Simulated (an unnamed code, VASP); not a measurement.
**BaTiO3: VASP beside the unnamed code**

Wanted: the spread between two codes on one cell, functional and k mesh. The cell comes out of the VASP series on this material, whose earlier steps may have relaxed, scaled or displaced it; both programs get it as it stands.

Main program and level: unnamed code; plane waves, with VASP 6.6.1 beside it; band structure at PBEsol and single point at PBEsol.

## (1) The structure

Symmetry: Pm-3m, No. 221, cubic system. Conventional cell: a = 3.984 Å, b = 3.984 Å, c = 3.984 Å, α = 90.00°, β = 90.00°, γ = 90.00°. Ba has 12 O at 2.82 Å nearest. Ti has 6 O at 1.99 Å nearest. Nearest to O lie 2 Ti at 1.99 Å and 4 Ba at 2.82 Å. Farther neighbours and most contacts between anions are not listed.

## (2) VASP: band structure, PBEsol

The same path points are solved in both programs, so levels can be compared one by one.

Lines of VASP's logs that name or quote its potential files are left out.

Input file INCAR:

```
SYSTEM = BaTiO3
PREC = Accurate
ENCUT = 520
EDIFF = 1E-06
NELM = 100
ISMEAR = 0
SIGMA = 0.05
LREAL = .FALSE.
ALGO = Normal
GGA = PS
NBANDS = 35
LASPH = .TRUE.
LORBIT = 11
LWAVE = .FALSE.
LCHARG = .FALSE.
KPAR = 4
```

Input file POSCAR:

```
BaTiO3
1.0
    3.9843571932      0.0000000000      0.0000000000
    0.0000000000      3.9843571932      0.0000000000
    0.0000000000      0.0000000000      3.9843571932
Ba Ti O
1 1 3
Direct
    0.5000000000      0.5000000000      0.5000000000
    0.0000000000      0.0000000000      0.0000000000
    0.5000000000      0.0000000000      0.0000000000
    0.0000000000      0.5000000000      0.0000000000
    0.0000000000      0.0000000000      0.5000000000
```

Input file KPOINTS:

```
Automatic mesh
0
Gamma
5 5 5
0 0 0
```

Input file KPOINTS_OPT:

```
Line mode
16
Line-mode
Reciprocal
  0.00000000   0.00000000   0.00000000 GAMMA
  0.00000000   0.50000000   0.00000000 X

  0.00000000   0.50000000   0.00000000 X
  0.50000000   0.50000000   0.00000000 M

  0.50000000   0.50000000   0.00000000 M
  0.00000000   0.00000000   0.00000000 GAMMA

  0.00000000   0.00000000   0.00000000 GAMMA
  0.50000000   0.50000000   0.50000000 R

  0.50000000   0.50000000   0.50000000 R
  0.00000000   0.50000000   0.00000000 X

  0.50000000   0.50000000   0.00000000 M
  0.50000000   0.50000000   0.50000000 R
```

PAW data sets: Ba_sv, Ti_sv and O (PBE family, release 64).

On the command line:

```bash
mpirun -np 4 vasp_std
```

Numbers of over 12 decimals in the logs are rounded to 6 here.

Log:

```text
[banner, memory and clock lines left out]
running    4 mpi-ranks, on    1 nodes
 distrk:  each k-point on    1 cores,    4 groups
 distr:  one band on    1 cores,    1 groups

 POSCAR found type information on POSCAR BaTiO
 POSCAR found :  3 types and       5 ions
|                                                                             |
|               ----> ADVICE to this user running VASP <----                  |
|                                                                             |
|     You enforced a specific xc type in the INCAR file but a different       |
|     [... a line on the potential file left out ...]
|     I HOPE YOU KNOW WHAT YOU ARE DOING!                                     |
|                                                                             |

 LDA part: xc-table for (Slater+PW92), standard interpolation
 POSCAR, INCAR and KPOINTS ok, starting setup
 FFT: planning ... GRIDC
 FFT: planning ... GRID_SOFT
 FFT: planning ... GRID
 WAVECAR not read
 entering main loop
       N       E                     dE             d eps       ncg     rms          rms(c)
DAV:   1     0.381221845149E+03    0.38122E+03   -0.19557E+04   700   0.122E+03
DAV:   2    -0.143559760909E+02   -0.39558E+03   -0.36535E+03   762   0.343E+02
DAV:   3    -0.507141683578E+02   -0.36358E+02   -0.35788E+02   835   0.108E+02
DAV:   4    -0.522501608044E+02   -0.15360E+01   -0.15278E+01  1013   0.192E+01
DAV:   5    -0.522784856221E+02   -0.28325E-01   -0.28317E-01   890   0.246E+00    0.228E+01
DAV:   6    -0.425088192345E+02    0.97697E+01   -0.28141E+01   843   0.520E+01    0.982E+00
DAV:   7    -0.421419010368E+02    0.36692E+00   -0.53357E+00   867   0.171E+01    0.693E+00
DAV:   8    -0.419989170578E+02    0.14298E+00   -0.91945E-01   905   0.828E+00    0.238E+00
DAV:   9    -0.420275497322E+02   -0.28633E-01   -0.15842E-01   845   0.229E+00    0.199E+00
DAV:  10    -0.419798808065E+02    0.47669E-01   -0.18454E-01   747   0.384E+00    0.240E-01
DAV:  11    -0.419787454559E+02    0.11354E-02   -0.11774E-02   824   0.104E+00    0.227E-01
DAV:  12    -0.419785352160E+02    0.21024E-03   -0.16053E-03   919   0.332E-01    0.402E-02
DAV:  13    -0.419785318551E+02    0.33609E-05   -0.22289E-04   885   0.132E-01    0.352E-02
DAV:  14    -0.419785215727E+02    0.10282E-04   -0.40663E-05   839   0.549E-02    0.569E-03
DAV:  15    -0.419785215196E+02    0.53093E-07   -0.28673E-06   817   0.141E-02
   1 F= -.41978522E+02 E0= -.41978522E+02  d E =-.683089E-31
 Start KPOINTS_OPT (optional k-point list driver)
k-point batch [1-10\96]
       N       E                     dE             ncg
DAV:   1     0.599765531877E+02   -0.21122E+04      700
DAV:   2    -0.355979894567E+04   -0.36198E+04      772
DAV:   3    -0.388557886883E+04   -0.32578E+03      858
DAV:   4    -0.389708540637E+04   -0.11507E+02      984
DAV:   5    -0.389737710277E+04   -0.29170E+00      808
DAV:   6    -0.389738372778E+04   -0.66250E-02      876
DAV:   7    -0.389738393016E+04   -0.20238E-03      858
DAV:   8    -0.389738393704E+04   -0.68823E-05      774
DAV:   9    -0.389738393727E+04   -0.22960E-06      639
[...]
k-point batch [91-96\96]
       N       E                     dE             ncg
DAV:   1     0.571192003289E+04   -0.90869E+04      420
DAV:   2     0.336608665292E+04   -0.23458E+04      460
DAV:   3     0.314285892673E+04   -0.22323E+03      531
DAV:   4     0.313228956327E+04   -0.10569E+02      624
DAV:   5     0.313214262356E+04   -0.14694E+00      496
DAV:   6     0.313213866716E+04   -0.39564E-02      559
DAV:   7     0.313213856943E+04   -0.97731E-04      501
DAV:   8     0.313213856574E+04   -0.36851E-05      447
DAV:   9     0.313213856563E+04   -0.11501E-06      376
```

Parts of OUTCAR (step 2):

```text
ion  position               nearest neighbor table
   1  0.500  0.500  0.500-   3 2.82   4 2.82   5 2.82   3 2.82   4 2.82   3 2.82   5 2.82   3 2.82
                             4 2.82   5 2.82   4 2.82   5 2.82   2 3.45   2 3.45   2 3.45   2 3.45
   2  0.000  0.000  0.000-   3 1.99   4 1.99   5 1.99   5 1.99   4 1.99   3 1.99   1 3.45   1 3.45
                             1 3.45   1 3.45   1 3.45   1 3.45   1 3.45   1 3.45
   3  0.500  0.000  0.000-   2 1.99   2 1.99   1 2.82   1 2.82   1 2.82   1 2.82
   4  0.000  0.500  0.000-   2 1.99   2 1.99   1 2.82   1 2.82   1 2.82   1 2.82
   5  0.000  0.000  0.500-   2 1.99   2 1.99   1 2.82   1 2.82   1 2.82   1 2.82

  LATTYP: Found a simple cubic cell.
 ALAT       =     3.9843571932

 Subroutine GETGRP returns: Found 48 space group operations
 (whereof 48 operations were pure point group operations)

The static configuration has the point symmetry O_h .

 Found     10 irreducible k-points:

   k-points           NKPTS =     10   k-points in BZ     NKDIM =     10   number of bands    NBANDS=     35

   dimension x,y,z NGX =    30 NGY =   30 NGZ =   30
   dimension x,y,z NGXF=    60 NGYF=   60 NGZF=   60

   ENCUT  =  520.0 eV  38.22 Ry    6.18 a.u.   7.41  7.41  7.41*2*pi/ulx,y,z

   NELECT =      40.0000    total number of electrons

 k-points in reciprocal lattice and weights: Automatic mesh
   0.00000000  0.00000000  0.00000000       0.008
   0.20000000  0.00000000  0.00000000       0.048
   0.40000000  0.00000000  0.00000000       0.048
   0.20000000  0.20000000  0.00000000       0.096
   0.40000000  0.20000000  0.00000000       0.192
   0.40000000  0.40000000  0.00000000       0.096
   0.20000000  0.20000000  0.20000000       0.064
   0.40000000  0.20000000  0.20000000       0.192
   0.40000000  0.40000000  0.20000000       0.192
   0.40000000  0.40000000  0.40000000       0.064

 average (electrostatic) potential at core
       1 -32.5942       2 -76.6435       3 -69.5813       4 -69.5813       5 -69.5813

 E-fermi :   4.0819

 k-point     1 :       0.0000    0.0000    0.0000
  band No.  band energies     occupation
    ...
     16       2.6660      2.00000
     17       2.6660      2.00000
     18       3.6666      2.00000
     19       3.6666      2.00000
     20       3.6666      2.00000
     21       5.5182      0.00000
     22       5.5182      0.00000
     23       5.5182      0.00000
     24       7.8220      0.00000
     25       7.8220      0.00000
    ...

 k-point     2 :       0.2000    0.0000    0.0000
  band No.  band energies     occupation
    ...
     16       2.2771      2.00000
     17       2.3217      2.00000
     18       2.8189      2.00000
     19       3.4143      2.00000
     20       3.4143      2.00000
     21       5.5758      0.00000
     22       6.2532      0.00000
     23       6.2532      0.00000
     24       7.8262      0.00000
     25       8.7396      0.00000
    ...

 k-point     3 :       0.4000    0.0000    0.0000
  band No.  band energies     occupation
    ...
     16       1.9121      2.00000
     17       1.9568      2.00000
     18       1.9568      2.00000
     19       3.1187      2.00000
     20       3.1187      2.00000
     21       5.6733      0.00000
     22       7.2010      0.00000
     23       7.2010      0.00000
     24       7.8307      0.00000
     25       9.7375      0.00000
    ...

  Total        0.0020016      0.0020016      0.0020016     -0.0000000      0.0000000     -0.0000000
  in kB        0.0506997      0.0506997      0.0506997     -0.0000000      0.0000000     -0.0000000
  external PRESSURE =       0.0506997 kB  Pullay stress =       0.0000000 kB

  energy-cutoff  :      520.00
  volume of cell :       63.25
      direct lattice vectors                 reciprocal lattice vectors
     3.984357193  0.000000000  0.000000000     0.250981514  0.000000000  0.000000000
     0.000000000  3.984357193  0.000000000     0.000000000  0.250981514  0.000000000
     0.000000000  0.000000000  3.984357193     0.000000000  0.000000000  0.250981514

 POSITION                                       TOTAL-FORCE (eV/Angst)
 -----------------------------------------------------------------------------------
      1.99218      1.99218      1.99218         0.000000      0.000000      0.000000
      0.00000      0.00000      0.00000         0.000000      0.000000      0.000000
      1.99218      0.00000      0.00000         0.000000      0.000000      0.000000
      0.00000      1.99218      0.00000         0.000000      0.000000      0.000000
      0.00000      0.00000      1.99218         0.000000      0.000000      0.000000
 -----------------------------------------------------------------------------------
    total drift:                               -0.000000     -0.000000      0.000000

  FREE ENERGIE OF THE ION-ELECTRON SYSTEM (eV)
  ---------------------------------------------------
  free  energy   TOTEN  =       -41.9785215196 eV

  energy  without entropy=      -41.9785215196  energy(sigma->0) =      -41.97852152

 total charge
# of ion       s       p       d       tot
------------------------------------------
    1        2.004   5.636   0.347   7.987
    2        2.216   6.284   1.721  10.220
    3        1.559   3.453   0.000   5.012
    4        1.559   3.453   0.000   5.012
    5        1.559   3.453   0.000   5.012
--------------------------------------------------
tot          8.898  22.279   2.067  33.244

[... 3 further parts left out ...]
```

This run has no spin polarisation, although Ti can carry a moment. Harder data sets than Ba_sv exist (the GW ones), and pressures, volumes and forces can shift noticeably with them.

## (3) the unnamed code: band structure, PBEsol

The unnamed code runs on its default PAW (the set named soft_2) files.

The same cell, functional, mesh and smearing now go to the unnamed code, which takes its cutoff from its data sets.

Input file input.yaml:

```yaml
crystal:
  lattice:
    - [3.9843571932, 0.0, 0.0]
    - [0.0, 3.9843571932, 0.0]
    - [0.0, 0.0, 3.9843571932]
  atoms:
    - { symbol: Ba, position: [0.5, 0.5, 0.5] }
    - { symbol: Ti, position: [0.0, 0.0, 0.0] }
    - { symbol: O, position: [0.5, 0.0, 0.0] }
    - { symbol: O, position: [0.0, 0.5, 0.0] }
    - { symbol: O, position: [0.0, 0.0, 0.5] }
hamiltonian:
  xc: pbesol
  pseudopotentials: { kind: paw }
kpoints:
  mp_grid: { grid: [5, 5, 5] }
  band_path:
    path:
      - [0.0, 0.0, 0.0]
      - [0.0, 0.1, 0.0]
      - [0.0, 0.2, 0.0]
      - [0.0, 0.3, 0.0]
      - [0.0, 0.43333, 0.0]
      - [0.0, 0.5, 0.0]
      - [0.1, 0.5, 0.0]
      - [0.2, 0.5, 0.0]
      - [0.33333, 0.5, 0.0]
      - [0.43333, 0.5, 0.0]
      - [0.5, 0.5, 0.0]
      - [0.36667, 0.36667, 0.0]
      - [0.26667, 0.26667, 0.0]
      - [0.16667, 0.16667, 0.0]
      - [0.06667, 0.06667, 0.0]
      - [0.03333, 0.03333, 0.03333]
      - [0.13333, 0.13333, 0.13333]
      - [0.23333, 0.23333, 0.23333]
      - [0.33333, 0.33333, 0.33333]
      - [0.46667, 0.46667, 0.46667]
      - [0.5, 0.5, 0.5]
      - [0.46667, 0.5, 0.46667]
      - [0.36667, 0.5, 0.36667]
      - [0.23333, 0.5, 0.23333]
      - [0.13333, 0.5, 0.13333]
      - [0.03333, 0.5, 0.03333]
      - [0.5, 0.5, 0.03333]
      - [0.5, 0.5, 0.16667]
      - [0.5, 0.5, 0.26667]
      - [0.5, 0.5, 0.36667]
      - [0.5, 0.5, 0.5]
    npoints: 1
scf:
  occupations: { method: gaussian, width: 0.05 }
  n_extra_bands: 8
output:
  forces: true
  stress: true
  eigenvalues: true
  write_density: true
  write_potential: true
  elf: true
  volumetric_format: npy
```

On the command line:

```bash
dft run input.yaml --threads 2 --pin off --max-ram 4608MiB --backend cpu --events-out ev --progress --plain --runs-dir out
```

Log:

```text
scf.n_extra_bands = 8 over 20 filled bands (N_el = 40.0): the run solves 28 bands
Engine: dft, aarch64-unknown-linux-gnu
Pseudopotentials: kind: paw
Pseudopotential: Ba, paw, valence charge 10, recommended cutoff 420 eV (normal), Ba.paw
Pseudopotential: Ti, paw, valence charge 12, recommended cutoff 420 eV (normal), Ti.paw
Pseudopotential: O, paw, valence charge 6, recommended cutoff 420 eV (normal), O.paw
Functional definition: PBEsol
  exchange = pbesol_x
  correlation = pbesol_c
Crystal: 5 atoms, lattice volume = 63.252 Å³
Basis set: ecut = 420 eV, 1237 PW (Γ), exchange–correlation on 54×54×54 points (8 copies of the dense FFT grid, shifted against one another)
Bands: 28, of which v1, the nominal top of the filled ones, is band 20 counted from 1 (19 counted from 0)
Symmetry: 48 space group operations
Space group: Pm-3m (ITA 221), of the structure as read, at distance tolerance 4.0e-5 Å
k-points: 10 of 125
Non-local potential: Ba, projectors of the file, l = 0: 3, l = 1: 2, l = 2: 2, l = 3: 2
Non-local potential: Ti, projectors of the file, l = 0: 3, l = 1: 2, l = 2: 3, l = 3: 1
Non-local potential: O, projectors of the file, l = 0: 2, l = 1: 2, l = 2: 1
PAW form: soft (Blöchl's): semilocal exchange-correlation on the pseudo side does not see the compensation charge
PAW frozen core: Ba, regenerated for the run's functional, and the local potential with it (the file was generated under x = pbe(κ = 0.804, μ = 0.219515), c = pbe(β = 0.066725))
PAW frozen core: Ti, regenerated for the run's functional, and the local potential with it (the file was generated under x = pbe(κ = 0.804, μ = 0.219515), c = pbe(β = 0.066725))
PAW frozen core: O, regenerated for the run's functional, and the local potential with it (the file was generated under x = pbe(κ = 0.804, μ = 0.219515), c = pbe(β = 0.066725))
PAW one-centre angular grid: Ba, 194 points (default); XC on 64 Gauss nodes
PAW one-centre angular grid: Ti, 590 points (default); XC on 64 Gauss nodes
PAW one-centre angular grid: O, 110 points (default); XC on 64 Gauss nodes
Initial density: superposition of atomic densities (neutral atoms: chi_scale 0, normalization atom), corrected by the library's trained network
Initial wavefunctions: pseudopotential atomic-orbital guess
Functional: x = pbesol(κ = 0.804, μ = 0.123457), c = pbesol(β = 0.046)
SCF iter   1: F=—  HF=-10027.488478 eV  |F-HF|=—  |Δ(HF+E_count)|=         —  Δρ=1.67e-2  dr2=1.50e-1  ethr=1.77e-3  ⟨swp⟩=6.6  Hψ=1457  notcnv=0  defer=1
preconditioner: auto → Resta (q_TF=auto, 2.528 Å⁻¹)  ε∞=5.0  [insulator: Δε(μ)=1.694 eV  Ē_g=13.181 eV  σ=0.050 eV  W_gap=1.00  n_scr=18 (ndim 8)  ℏωp=26.4 eV  f_vac=0.000  D(μ)=0.00/eV (n_scr^D=0)  ε∞_Penn≈5.0]
SCF iter   2: F=—  HF=-10027.458156 eV  |F-HF|=—  |Δ(HF+E_count)|=   3.03e-2  Δρ=5.29e-3  dr2=2.00e-2  ethr=3.76e-4  ⟨swp⟩=2.5  Hψ=507  notcnv=0  defer=26
SCF iter   3: F=—  HF=-10027.455253 eV  |F-HF|=—  |Δ(HF+E_count)|=   2.90e-3  Δρ=1.39e-3  dr2=1.45e-3  ethr=4.99e-5  ⟨swp⟩=2.3  Hψ=361  notcnv=0  defer=26
SCF iter   4: F=—  HF=-10027.455062 eV  |F-HF|=—  |Δ(HF+E_count)|=   1.91e-4  Δρ=1.55e-4  dr2=1.53e-5  ethr=3.62e-6  ⟨swp⟩=1.6  Hψ=325  notcnv=0  defer=26
SCF iter   5: F=—  HF=-10027.455333 eV  |F-HF|=—  |Δ(HF+E_count)|=   2.71e-4  Δρ=3.58e-5  dr2=6.44e-7  ethr=3.82e-8  ⟨swp⟩=2.0  Hψ=451  notcnv=0  defer=26
SCF iter   6: F=-10027.455334 eV  HF=-10027.455334 eV  |F-HF|=1.20e-8  |Δ(HF+E_count)|=   1.05e-7  Δρ=4.98e-6  dr2=1.49e-8  ethr=2.50e-10  ⟨swp⟩=14.1  Hψ=2354  notcnv=0
SCF 1 converged in 6 iterations: F = -10027.455334 eV  dr2 = 1.49e-8
  greatest PAW one-centre occupation: 0.999 electrons in one spin orbital (limit 2), on the Ti atom at site 1 (counted from 0), in its partial waves of l = 0
NSCF: frozen V_eff on 31 k-points
SCF converged after 6 iterations
Free energy (F): -10027.455334 eV
Harris-Foulkes:  -10027.455334 eV  (|F-HF|=1.20e-8)
Internal energy: -10027.455334 eV  (E = F + TS)
E sigma→0 (E₀):  -10027.455334 eV
Fermi energy:    11.202964 eV
--- Per-component energies (eV) ---
  E_band       = -136.115907
  E_kinetic    = 967.936230
  E_local      = -2073.530997  (includes V_loc(G=0)·N_el)
  E_nonlocal   = 206.846527
  E_hartree    = 807.657852
  E_xc         = -486.385760
  E_vxc        = -543.282670  (∫ρ·V_xc dr)
  E_paw        = -6616.667742  (= ΣΔE_a)
  E_vpaw       = -309.411471  (= ΣTr[D̂ρ^β])
  E_aug_tail   = 0.007506  (compensation charges beyond the density's cutoff)
  E_ewald      = -2833.715629
  E_core_change = 0.396681  (= ΣΔE_core)
  E_smearing   = -0.000000  (= −TS)
  E_closure    = -0.000000  (closes the sum)
  Σ components = -10027.455334   (vs F -10027.455334, Δ=0.00e0)
--- Forces (eV/Å), atoms counted from 1 ---
  atom   1  Ba     0.00000000     0.00000000     0.00000000
  atom   2  Ti    -0.00000000    -0.00000000     0.00000000
  atom   3  O      0.00000000    -0.00000000     0.00000000
  atom   4  O      0.00000000    -0.00000000    -0.00000000
  atom   5  O      0.00000000    -0.00000000    -0.00000000
  max |Σ_I F_I| component: 2.39e-29 eV/Å
--- Stress (GPa, compression-positive) ---
       -1.920167       0.000000       0.000000
        0.000000      -1.920167       0.000000
        0.000000       0.000000      -1.920167
  P = ⅓ Tr σ = -1.9202 GPa (-19.202 kbar)
--- Band table (eV; the first three rows and the last of 10) ---
  k-point 0: bands = [... 16 lower, 9.2016, 10.2632, 10.2632, 10.2632, 12.1427, 12.1427, 12.1427, 14.4498, ... 4 higher]
  k-point 1: bands = [... 16 lower, 8.8932, 9.4220, 10.0119, 10.0119, 12.1892, 12.8640, 12.8640, 14.4525, ... 4 higher]
  k-point 2: bands = [... 16 lower, 8.5328, 8.5328, 9.7183, 9.7183, 12.2673, 13.8048, 13.8048, 14.4557, ... 4 higher]
  k-point 9: bands = [... 16 lower, 7.9779, 10.0963, 10.0963, 10.2300, 14.4666, 14.4666, 14.4694, 17.5226, ... 4 higher]
```

Wall time 4.4 s (2 threads of Arm Neoverse N1, shared host); peak memory 0.32 GiB; 5.7 s of CPU time.

## (4) Differences

Known differences besides the PAW data sets themselves: the cutoff is 420 eV in the unnamed code and 520 eV in VASP; the unnamed code makes its cores anew for this functional, VASP keeps those of its PBE data sets. Total energies have different zeros and are not compared.

The two programs side by side:

| quantity | unnamed code | VASP | difference |
| --- | --- | --- | --- |
| pressure (GPa) | -1.92 | 0.01 | -1.93 |
| gap over the path points (eV) | 1.790 | 1.721 | +0.069 |

Levels at points of the path, from each program's valence-band top (eV; 4 filled, then empty):

| k (reciprocal lattice) | unnamed code | VASP |
| --- | --- | --- |
| 0.000 0.000 0.000 | -1.15 -0.09 -0.09 -0.09 1.79 1.79 1.79 | -1.13 -0.13 -0.13 -0.13 1.72 1.72 1.72 |
| 0.000 0.100 0.000 | -1.24 -0.36 -0.17 -0.17 1.80 2.01 2.01 | -1.23 -0.41 -0.21 -0.21 1.74 1.95 1.95 |
| 0.000 0.200 0.000 | -1.46 -0.93 -0.34 -0.34 1.84 2.51 2.51 | -1.48 -0.98 -0.38 -0.38 1.78 2.46 2.46 |
| 0.000 0.300 0.000 | -1.70 -1.47 -0.51 -0.51 1.88 3.05 3.05 | -1.73 -1.52 -0.56 -0.56 1.83 3.00 3.00 |
| 0.000 0.433 0.000 | -1.84 -1.84 -0.66 -0.66 1.92 3.53 3.53 | -1.86 -1.86 -0.70 -0.70 1.89 3.49 3.49 |
| 0.000 0.500 0.000 | -1.85 -1.85 -0.68 -0.68 1.93 3.60 3.60 | -1.87 -1.87 -0.72 -0.72 1.89 3.55 3.55 |
| 0.100 0.500 0.000 | -1.84 -1.24 -0.86 -0.82 2.13 3.60 3.61 | -1.90 -1.28 -0.90 -0.86 2.09 3.55 3.56 |
| 0.200 0.500 0.000 | -1.55 -1.12 -1.08 -0.69 2.59 3.61 3.67 | -1.60 -1.16 -1.13 -0.73 2.54 3.56 3.61 |
| 0.333 0.500 0.000 | -1.50 -1.10 -1.00 -0.23 3.24 3.62 3.86 | -1.54 -1.14 -1.04 -0.27 3.19 3.56 3.80 |
| 0.433 0.500 0.000 | -1.67 -0.88 -0.86 -0.08 3.56 3.62 4.01 | -1.71 -0.92 -0.90 -0.12 3.50 3.56 3.94 |

Among the levels compared (up to four filled and three empty ones at each point), filled levels agree within 72 meV and empty ones within 69 meV. The unnamed code's pressure holds a Pulay correction of 0.60 GPa; VASP's holds none.

## (5) Further runs

The difference is large enough to ask for its cause, so further runs change the set-up of one program at a time, as the table lists.

| run | difference in pressure (GPa) |
| --- | --- |
| as above | -1.9 |
| cores kept as stored, as VASP does, whose cores stay as stored | -1.8 |
| unnamed code's all-electron LAPW method | -1.9 |
| unnamed code's larger PAW set (cutoff 910 eV) | -1.9 |
| norm-conserving potentials (cutoff 1143 eV) | -2.3 |

Wall times of the further runs, in the table's order: the unnamed code 3.5 s, the unnamed code 47 s, the unnamed code 9.7 s and the unnamed code 12 s, on 2 threads of Arm Neoverse N1, shared host.

(Part 1 of 2 ends here.)

[Lines on the potential files, build, host, timing and source positions are cut from VASP's logs without a mark.]

[Logs are printed without paths, hosts, clocks, repeated set-up lines and the standing remarks that a program may print on its own settings, such as how far it seeks lower states.]

[Hosts, paths, dates, database ids (printed as entryN), source tags and the programs' standing remarks are cut or masked in the printed files.]
